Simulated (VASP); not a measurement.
**MnSi: structure and properties in VASP**

What structure and properties does PBEsol + D3(BJ) + U give MnSi, and how near are they to the measured ones? The steps: relaxing cell and atoms (PBEsol + D3(BJ) + U), second relaxation, single point with fields (PBEsol + D3(BJ) + U), band structure (PBEsol + D3(BJ) + U), total and projected DOS (PBEsol + D3(BJ) + U), vibrations at Γ (PBEsol + D3(BJ) + U), volume scan with PBEsol + D3(BJ) + U, fit for PBEsol + D3(BJ) + U and optical spectrum (PBEsol + D3(BJ) + U). The start is a cell from a database of measured crystal structures.

Calculated with VASP 6.6.1; PBEsol with D3(BJ), DFT+U (Mn d 5 eV), spin-polarised from a ferromagnetic start; plane waves and PAW (Mn_pv, Si).

The experiments to compare with:

“Strain in epitaxial MnSi films on Si(111) in the thick film limit studied by polarization-dependent extended x-ray absorption fine structure” (2016, arxiv:1611.07736) quotes from earlier work for MnSi, B20 cubic (bulk, quoted from literature, 300 K): lattice constant a 4.556 Å [literature room-temperature value quoted as background].

For MnSi, cubic B20 (cleaved single crystal, RRR about 100, 17 K), “A Raman study of the temperature and magnetic field dependence of electronic and lattice properties in MnSi” (2014, arxiv:1401.2003) gives, by Raman scattering, 532.3 nm: Raman mode (E (lower)) 196.9 ± 0.2 cm⁻¹ [measured in the helimagnetic phase below TC]; Raman mode (E (upper)) 323.4 ± 0.2 cm⁻¹ [measured in the helimagnetic phase below TC].

For MnSi, B20 cubic (bulk, literature value), “On Curie temperature of B20-MnSi films” (2022, pmc:9525690) quotes earlier work: moment of Mn (saturation moment per Mn) 0.4 μB [Literature value used as input for phase content; rounded, temperature and field not …].

This is a report of a sequence of runs, with most program output left out.

The database entry behind the starting cell differs from later determinations by our own check (0.1 to 0.3 % short, probably kX units), so it need not match the best structure at ambient conditions.

### 1. Set-up

Before any relaxation, the start is as follows. It takes space group P2_13 (No. 198, cubic). The conventional cell has a = 4.548 Å, b = 4.548 Å, c = 4.548 Å, α = 90.00°, β = 90.00°, γ = 90.00°. Mn has 7 Si at 2.30 to 2.53 Å nearest. Nearest to Si lie 7 Mn at 2.30 to 2.53 Å. Farther neighbours are not listed.

As a file:

```xyz
8
Lattice="4.5480 0.0000 0.0000 0.0000 4.5480 0.0000 0.0000 0.0000 4.5480" Properties=species:S:1:pos:R:3 pbc="T T T"
Mn    0.6276    0.6276    0.6276
Mn    1.6464    3.9204    2.9016
Mn    2.9016    1.6464    3.9204
Mn    3.9204    2.9016    1.6464
Si    3.8476    3.8476    3.8476
Si    2.9744    0.7004    1.5736
Si    1.5736    2.9744    0.7004
Si    0.7004    1.5736    2.9744
```

### 2. Relaxing cell and atoms (PBEsol + D3(BJ) + U)

The start need not lie at this functional's minimum. ISIF = 3 frees volume, shape and positions, and EDIFFG sets the threshold on forces and stress at which the search stops. PBEsol restores the gradient expansion of exchange and is tuned for the cells of solids. A dispersion term adds the long-range attraction that semilocal functionals lack. D3 with Becke-Johnson damping keeps a finite attraction at short range. A Hubbard U penalises fractional filling of the localised shell, which semilocal functionals favour.

File INCAR:

```
SYSTEM = MnSi
PREC = Accurate
ENCUT = 400
EDIFF = 1E-06
NELM = 100
ISMEAR = 0
SIGMA = 0.05
LREAL = .FALSE.
ALGO = Normal
GGA = PS
IVDW = 12
NBANDS = 56
ISPIN = 2
MAGMOM = 4 4 4 4 0 0 0 0
LDAU = .TRUE.
LDAUTYPE = 2
LDAUL = 2 -1
LDAUU = 5 0
LDAUJ = 0 0
LDAUPRINT = 1
LASPH = .TRUE.
LMAXMIX = 4
LORBIT = 11
LWAVE = .FALSE.
LCHARG = .FALSE.
KPAR = 4
IBRION = 2
NSW = 60
ISIF = 3
EDIFFG = -0.01
```

File POSCAR:

```
MnSi
1.0
    4.5480000000      0.0000000000      0.0000000000
    0.0000000000      4.5480000000      0.0000000000
    0.0000000000      0.0000000000      4.5480000000
Mn Si
4 4
Direct
    0.1380000000      0.1380000000      0.1380000000
    0.3620000000      0.8620000000      0.6380000000
    0.6380000000      0.3620000000      0.8620000000
    0.8620000000      0.6380000000      0.3620000000
    0.8460000000      0.8460000000      0.8460000000
    0.6540000000      0.1540000000      0.3460000000
    0.3460000000      0.6540000000      0.1540000000
    0.1540000000      0.3460000000      0.6540000000
```

File KPOINTS:

```
Automatic mesh
0
Gamma
5 5 5
0 0 0
```

The projector-augmented-wave data sets are Mn_pv and Si (PBE family, release 64).

Run with:

```
$ mpirun -np 4 vasp_std
```

The job ended after 5.3 min (4 MPI ranks of Intel Xeon Platinum 8488C (Sapphire Rapids), shared host; peak memory 0.93 GiB; 21 min of CPU time).

The magnetic state follows from one typed start and may not be the lowest. The k-mesh is coarse for a metal. A U on the itinerant d states of such a compound is hard to justify; it moves the bands at the Fermi level and favours large moments. The PAW data sets were made with PBE, which is usual practice but a small mismatch for other functionals. After so large a change of volume the plane waves of the start cell no longer fit, so the final stress carries a basis-set error. Dispersion corrections of this kind ignore metallic screening and tend to overbind metals. The run keeps the 12 symmetry operations of its start, so it cannot find a distortion of lower symmetry.

The steps of the relaxation:

```tsv
step	energy less that of the first step (eV)	largest force (eV/Å)	pressure (GPa)	volume (Å³)
1	0.0000	0.7251	15.29	94.07
2	-1.0034	0.2156	3.06	110.19
3	-1.0625	0.1625	1.00	114.54
4	-1.0658	0.0964	-2.20	123.59
5	-1.0829	0.1679	0.95	117.61
6	-1.0903	0.1397	-0.65	120.58
7	-1.0915	0.1510	-0.12	119.66
8	-1.0963	0.0979	0.03	119.44
9	-1.0989	0.0229	0.26	119.13
10	-1.0994	0.0181	-0.09	119.67
11	-1.0994	0.0189	-0.02	119.57
12	-1.0994	0.0188	-0.04	119.59
13	-1.0995	0.0071	-0.02	119.56
```

```tsv
conventional cell, symmetrised	before	after	change
a (Å)	4.548	4.926	+8.3 %
b (Å)	4.548	4.926	+8.3 %
c (Å)	4.548	4.926	+8.3 %
volume (Å³/atom)	11.76	14.95	+27.1 %
```

The atoms that moved most (Å, as changes of fractional coordinates times the final cell):

```tsv
atom	dx	dy	dz	length
Mn1	0.046	0.046	0.046	0.080
Mn2	-0.046	-0.046	0.046	0.080
Mn3	0.046	-0.046	-0.046	0.080
Mn4	-0.046	0.046	-0.046	0.080
```

Final coordinates:

```cif
data_structure
_symmetry_space_group_name_H-M 'P 1'
_symmetry_Int_Tables_number 1
_cell_length_a 4.9264
_cell_length_b 4.9264
_cell_length_c 4.9264
_cell_angle_alpha 90.000
_cell_angle_beta 90.000
_cell_angle_gamma 90.000
_cell_volume 119.56
loop_
_atom_site_label
_atom_site_type_symbol
_atom_site_fract_x
_atom_site_fract_y
_atom_site_fract_z
_atom_site_occupancy
Mn1 Mn 0.14743 0.14743 0.14743 1
Mn2 Mn 0.35257 0.85257 0.64743 1
Mn3 Mn 0.64743 0.35257 0.85257 1
Mn4 Mn 0.85257 0.64743 0.35257 1
Si5 Si 0.84602 0.84602 0.84602 1
Si6 Si 0.65398 0.15398 0.34602 1
Si7 Si 0.34602 0.65398 0.15398 1
Si8 Si 0.15398 0.34602 0.65398 1
```

This step gave:

* electrons: 68
* bands: 56
* irreducible k-points: 11
* symmetry operations: 12
* free energy (TOTEN): -51.5947 eV
* energy at zero smearing: -51.5930 eV
* Fermi energy: 8.784 eV
* pressure: -0.02105 GPa
* moment of the cell, from the last line of the log: 15.27 μB
* metallic: yes
* SCF cycles over all ionic steps: 123

Spin moment in the PAW sphere by atom:

```tsv
atom	spin moment in the PAW sphere (μB)
Mn1	4.06
Mn2	4.06
Mn3	4.06
Mn4	4.06
Si5	-0.14
Si6	-0.14
Si7	-0.14
Si8	-0.14
```

It ends with a largest force of 0.007 eV/Å and a pressure of -0.02 GPa. The volume lies +27.1 % from that of the database's start. That is far more than a functional's usual error.

### 3. Second relaxation

A relaxation keeps the plane waves of the cell it began with, so it is repeated from the new cell, on a basis made for it.

INCAR is that of step 2.

File POSCAR:

```
MnSi
1.0
    4.9264069004      0.0000000000      0.0000000000
    0.0000000000      4.9264069004      0.0000000000
    0.0000000000      0.0000000000      4.9264069004
Mn Si
4 4
Direct
    0.1474306203      0.1474306203      0.1474306203
    0.3525693797      0.8525693797      0.6474306203
    0.6474306203      0.3525693797      0.8525693797
    0.8525693797      0.6474306203      0.3525693797
    0.8460154756      0.8460154756      0.8460154756
    0.6539845244      0.1539845244      0.3460154756
    0.3460154756      0.6539845244      0.1539845244
    0.1539845244      0.3460154756      0.6539845244
```

KPOINTS is that of step 2.

Run with:

```
$ mpirun -np 4 vasp_std
```

It took 59 s on 4 MPI ranks; peak memory 1 GiB; 3.9 min of CPU time.

Relaxation path:

```tsv
step	energy less that of the first step (eV)	largest force (eV/Å)	pressure (GPa)	volume (Å³)
1	0.0000	0.0068	-0.35	119.56
2	-0.0007	0.0031	0.00	118.99
```

```tsv
conventional cell, symmetrised	before	after	change
a (Å)	4.926	4.919	-0.2 %
b (Å)	4.926	4.919	-0.2 %
c (Å)	4.926	4.919	-0.2 %
volume (Å³/atom)	14.95	14.87	-0.5 %
```

Final coordinates:

```
Mn Si
1.0
     4.91855    0.00000    0.00000
     0.00000    4.91855    0.00000
     0.00000    0.00000    4.91855
Mn Si
4 4
Direct
  0.14743 0.14743 0.14743
  0.35257 0.85257 0.64743
  0.64743 0.35257 0.85257
  0.85257 0.64743 0.35257
  0.84598 0.84598 0.84598
  0.65402 0.15402 0.34598
  0.34598 0.65402 0.15402
  0.15402 0.34598 0.65402
```

This step gave:

```yaml
free_energy_toten: -51.7048 eV
energy_at_zero_smearing: -51.7029 eV
fermi_energy: 8.838 eV
pressure: -0.00139 GPa
moment_of_the_cell_from_the_last_line_of_the_log: 15.24 μB
scf_cycles_over_all_ionic_steps: 25
```

It ends with a largest force of 0.003 eV/Å and a pressure of 0.00 GPa.

### 4. Single point with fields (PBEsol + D3(BJ) + U)

The relaxed cell gets a fresh self-consistent run, on a basis set for its own volume, to fix the density and to check the remaining stress.

Changes to INCAR since step 3:

```diff
@@ -24,7 +24,5 @@
 LWAVE = .FALSE.
-LCHARG = .FALSE.
-KPAR = 4
-IBRION = 2
-NSW = 60
-ISIF = 3
-EDIFFG = -0.01
+LCHARG = .TRUE.
+ISIF = 2
+LELF = .TRUE.
+LVHAR = .TRUE.
```

File POSCAR:

```
MnSi
1.0
    4.9185506269      0.0000000000      0.0000000000
    0.0000000000      4.9185506269      0.0000000000
    0.0000000000      0.0000000000      4.9185506269
Mn Si
4 4
Direct
    0.1474344538      0.1474344538      0.1474344538
    0.3525655462      0.8525655462      0.6474344538
    0.6474344538      0.3525655462      0.8525655462
    0.8525655462      0.6474344538      0.3525655462
    0.8459771784      0.8459771784      0.8459771784
    0.6540228216      0.1540228216      0.3459771784
    0.3459771784      0.6540228216      0.1540228216
    0.1540228216      0.3459771784      0.6540228216
```

KPOINTS is that of step 3.

Run with:

```
$ mpirun -np 4 vasp_std
```

Run time: 40 s. Hardware: 4 MPI ranks; peak memory 0.62 GiB.

With spin, VASP writes an ELF for each channel.

This step gave:

* SCF cycles: 17
* free energy (TOTEN): -51.7017 eV
* energy at zero smearing: -51.6998 eV
* pressure: 0.02662 GPa

Valence electrons inside each PAW sphere by angular momentum. Sphere charges, by row:

```tsv
atom	s (e)	p (e)	d (e)	tot (e)
Mn1	0.299	6.278	4.972	11.55
Mn2	0.299	6.278	4.972	11.55
Mn3	0.299	6.278	4.972	11.55
Mn4	0.299	6.278	4.972	11.55
Si5	0.814	0.805	0	1.619
Si6	0.814	0.805	0	1.619
Si7	0.814	0.805	0	1.619
Si8	0.814	0.805	0	1.619
```

Spin density in the ac plane at fractional y = 0.147, with atoms of Mn and Si within 0.2 Å of it.

Ten even steps from '_' (0.0 e/Å³) to '@' (5.5 e/Å³), each cell a mean:
```
____________________________
____________________________
____________________________
____________________________
____________________________
____________________________
____________________________
____________________________
____________________________
____________________________
..--++::____________________
..##@@++____________________
..++##--____________________
__......____________________
```
Columns run along a (4.9 Å), rows up along c (4.9 Å). Atoms in or near the plane, at fractional coordinates: Mn at (0.15, 0.15), Si at (0.65, 0.35).

Valence density in the ac plane at fractional y = 0.147, with atoms of Mn and Si within 0.2 Å of it. It is the smooth field of the valence electrons, not physical close to the nuclei.

Ten steps, logarithmic in the rise over the least value, from '_' (0 e/Å³) to '@' (15 e/Å³), each cell a mean:
```
::::::::::......::::::::::::
::::::::::....::::::::::::::
::::::::::::..::::::::::::::
::::::::::::..::::::::::..::
::::::::::::::::::::::......
::::::::::::::::::::::::....
..::::::::::::::::::::::....
..::::::::::::::::::::::::..
::::::::::::::::..__::::::::
::==++==::::::::::__::::::::
++%%%%##==::::::::::::::::::
**@@@@%%++::::::::::::::::::
++%%@@%%==::::::::::::::::::
--++**++::......::::::::::::
```
Columns run along a (4.9 Å), rows up along c (4.9 Å). Atoms in or near the plane, at fractional coordinates: Mn at (0.15, 0.15), Si at (0.65, 0.35).

ELF of up spins in the ac plane at fractional y = 0.147, with atoms of Mn and Si within 0.2 Å of it. It is the smooth field of the valence electrons, not physical close to the nuclei.

Values, 14 rows by 14 columns, each cell a mean:
```
0.19 0.20 0.21 0.19 0.18 0.18 0.17 0.17 0.18 0.19 0.21 0.26 0.29 0.26
0.31 0.30 0.29 0.28 0.26 0.21 0.18 0.17 0.19 0.21 0.22 0.26 0.33 0.34
0.43 0.49 0.51 0.46 0.36 0.25 0.19 0.17 0.19 0.21 0.22 0.27 0.33 0.37
0.48 0.59 0.63 0.58 0.44 0.29 0.22 0.19 0.19 0.20 0.22 0.26 0.30 0.35
0.47 0.61 0.67 0.63 0.48 0.32 0.25 0.25 0.28 0.29 0.29 0.26 0.24 0.30
0.42 0.59 0.66 0.62 0.46 0.33 0.32 0.41 0.52 0.55 0.48 0.35 0.24 0.25
0.35 0.50 0.57 0.53 0.41 0.35 0.44 0.61 0.69 0.69 0.65 0.52 0.33 0.25
0.28 0.34 0.37 0.36 0.33 0.39 0.57 0.68 0.59 0.50 0.56 0.62 0.49 0.30
0.21 0.20 0.21 0.21 0.24 0.40 0.64 0.65 0.37 0.20 0.40 0.66 0.60 0.34
0.22 0.27 0.28 0.26 0.20 0.34 0.64 0.70 0.43 0.25 0.48 0.71 0.59 0.28
0.29 0.22 0.17 0.26 0.26 0.26 0.54 0.72 0.67 0.58 0.67 0.69 0.46 0.23
0.29 0.10 0.02 0.17 0.29 0.21 0.40 0.60 0.68 0.68 0.65 0.54 0.32 0.21
0.29 0.17 0.10 0.23 0.27 0.19 0.27 0.38 0.44 0.45 0.42 0.35 0.24 0.19
0.24 0.29 0.29 0.28 0.21 0.17 0.20 0.22 0.22 0.23 0.25 0.27 0.25 0.18
```
Columns run along a (4.9 Å), rows up along c (4.9 Å). Atoms in or near the plane, at fractional coordinates: Mn at (0.15, 0.15), Si at (0.65, 0.35).

In this run the pressure is 0.03 GPa, small enough to go on.

### 5. Band structure (PBEsol + D3(BJ) + U)

Levels along the symmetry lines show where the bands peak and cross; KPOINTS_OPT computes them in the converged potential.

Changes to INCAR since step 4:

```diff
@@ -11,5 +11,5 @@
 IVDW = 12
-NBANDS = 56
+NBANDS = 68
 ISPIN = 2
-MAGMOM = 4 4 4 4 0 0 0 0
+MAGMOM = 4.054 4.054 4.054 4.054 -0.135 -0.135 -0.135 -0.135
 LDAU = .TRUE.
@@ -24,5 +24,3 @@
 LWAVE = .FALSE.
-LCHARG = .TRUE.
-ISIF = 2
-LELF = .TRUE.
-LVHAR = .TRUE.
+LCHARG = .FALSE.
+KPAR = 4
```

POSCAR is that of step 4.

KPOINTS is that of step 4.

File KPOINTS_OPT:

```
Line mode
12
Line-mode
Reciprocal
  0.00000000   0.00000000   0.00000000 GAMMA
  0.00000000   0.50000000   0.00000000 X

  0.00000000   0.50000000   0.00000000 X
  0.50000000   0.50000000   0.00000000 M

  0.50000000   0.50000000   0.00000000 M
  0.00000000   0.00000000   0.00000000 GAMMA

  0.00000000   0.00000000   0.00000000 GAMMA
  0.50000000   0.50000000   0.50000000 R

  0.50000000   0.50000000   0.50000000 R
  0.00000000   0.50000000   0.00000000 X

  0.50000000   0.50000000   0.00000000 M
  0.50000000   0.50000000   0.50000000 R
```

Run with:

```
$ mpirun -np 4 vasp_std
```

The job ended after 2.2 min (4 MPI ranks; peak memory 1.3 GiB).

Numbers from this step:

| Property | Result |
| --- | --- |
| bands | 68 |
| pressure | 0.02463 GPa |

Spin up. Electronic bands along the path, in eV, zero at the Fermi level; # counts the bands kept:

```tsv
point	#27	#28	#29	#30	#31	#32	#33	#34
Γ	-3.13	-0.06	-0.06	-0.06	0.80	0.80	1.37	1.37
0.45 of the way	-1.39	-1.26	-0.91	-0.49	-0.13	1.33	1.77	1.83
X	-1.71	-1.71	-1.40	-1.40	1.71	1.71	2.23	2.23
0.55 of the way	-1.73	-1.73	-0.16	-0.16	0.35	0.35	1.47	1.47
M	-2.00	-2.00	-0.89	-0.89	0.04	0.04	3.25	3.25
0.55 of the way	-1.55	-1.31	-0.77	-0.18	0.04	0.55	1.70	2.16
Γ	-3.13	-0.06	-0.06	-0.06	0.80	0.80	1.37	1.37
0.55 of the way	-2.83	-1.10	-0.70	0.36	1.02	1.67	1.84	2.22
R	-3.60	-3.60	2.87	2.87	2.87	2.87	3.62	3.62
0.55 of the way	-1.71	-1.71	-0.29	-0.29	1.15	1.15	2.65	2.65
X	-1.71	-1.71	-1.40	-1.40	1.71	1.71	2.23	2.23
jump to M	-2.00	-2.00	-0.89	-0.89	0.04	0.04	3.25	3.25
0.45 of the way	-2.96	-2.96	0.56	0.56	1.69	1.69	3.53	3.53
R	-3.60	-3.60	2.87	2.87	2.87	2.87	3.62	3.62
```

Of the projections kept (Mn, Si), the largest for each band there; the rest of the weight can lie on other orbitals:

```tsv
point	#27	#28	#29	#30	#31	#32	#33	#34
Γ	Mn 0.86	Si 0.60	Si 0.60	Si 0.60	Mn 0.55	Mn 0.55	Mn 0.59	Mn 0.59
X	Mn 0.77	Mn 0.77	Mn 0.74	Mn 0.74	Si 0.57	Si 0.57	Si 0.53	Si 0.53
M	Mn 0.63	Mn 0.63	Mn 0.64	Mn 0.64	Mn 0.67	Mn 0.67	Si 0.59	Si 0.59
Γ	Mn 0.86	Si 0.60	Si 0.60	Si 0.60	Mn 0.55	Mn 0.55	Mn 0.59	Mn 0.59
R	Mn 0.93	Mn 0.93	Si 0.82	Si 0.82	Si 0.82	Si 0.82	Si 0.71	Si 0.71
X	Mn 0.77	Mn 0.77	Mn 0.74	Mn 0.74	Si 0.57	Si 0.57	Si 0.53	Si 0.53
```

Spin down. The electronic bands at the labelled points (eV, zero at the Fermi level; # counts the bands kept):

```tsv
point	#11	#12	#13	#14	#15	#16	#17	#18
Γ	-1.40	-1.40	-0.70	-0.70	-0.70	-0.61	0.37	0.37
0.45 of the way	-1.76	-1.02	-0.83	-0.36	-0.19	-0.11	0.34	0.49
X	-1.49	-1.49	-0.29	-0.29	-0.04	-0.04	0.45	0.45
0.55 of the way	-1.85	-1.85	-0.87	-0.87	0.37	0.37	1.07	1.07
M	-2.34	-2.34	-0.30	-0.30	0.61	0.61	1.49	1.49
0.55 of the way	-1.85	-1.45	-0.76	-0.46	0.03	0.16	0.49	0.53
Γ	-1.40	-1.40	-0.70	-0.70	-0.70	-0.61	0.37	0.37
0.55 of the way	-1.63	-0.94	-0.61	-0.49	-0.21	0.37	1.13	1.15
R	-0.19	-0.19	-0.14	-0.14	-0.14	-0.14	2.03	2.03
0.55 of the way	-1.17	-1.17	-0.61	-0.61	0.24	0.24	1.16	1.16
X	-1.49	-1.49	-0.29	-0.29	-0.04	-0.04	0.45	0.45
jump to M	-2.34	-2.34	-0.30	-0.30	0.61	0.61	1.49	1.49
0.45 of the way	-1.28	-1.28	-0.20	-0.20	0.44	0.44	1.67	1.67
R	-0.19	-0.19	-0.14	-0.14	-0.14	-0.14	2.03	2.03
```

Of the projections kept (Mn, Si), the largest for each band there; the rest of the weight can lie on other orbitals:

```tsv
point	#11	#12	#13	#14	#15	#16	#17	#18
Γ	Mn 0.55	Mn 0.55	Mn 0.67	Mn 0.67	Mn 0.67	Mn 0.73	Mn 0.97	Mn 0.97
X	Mn 0.58	Mn 0.58	Mn 0.73	Mn 0.73	Mn 0.78	Mn 0.78	Mn 0.85	Mn 0.85
M	Mn 0.54	Mn 0.54	Mn 0.82	Mn 0.82	Mn 0.79	Mn 0.79	Mn 0.91	Mn 0.91
Γ	Mn 0.55	Mn 0.55	Mn 0.67	Mn 0.67	Mn 0.67	Mn 0.73	Mn 0.97	Mn 0.97
R	Mn 0.79	Mn 0.79	Mn 0.73	Mn 0.73	Mn 0.73	Mn 0.73	Mn 0.93	Mn 0.93
X	Mn 0.58	Mn 0.58	Mn 0.73	Mn 0.73	Mn 0.78	Mn 0.78	Mn 0.85	Mn 0.85
```

There is no gap at this level.

Spin up: of the bands kept, 3 cross the Fermi level on this path. Spin down: of the bands kept, 2 cross the Fermi level on this path.

[end of part 1 of 2]

[Lines on the potential files, build, host, timing and source positions are cut from VASP's logs without a mark.]

[Logs are printed without paths, hosts, clocks, repeated set-up lines and the standing remarks that a program may print on its own settings, such as how far it seeks lower states.]

[Hosts, paths, dates, database ids (printed as entryN), source tags and the programs' standing remarks are cut or masked in the printed files.]

[A measured line is paired with the nearest computed mode of its activity, which favours agreement.]

[In band tables of VASP the shares of atoms and orbitals are scaled to a sum of 1 inside the atoms' spheres.]
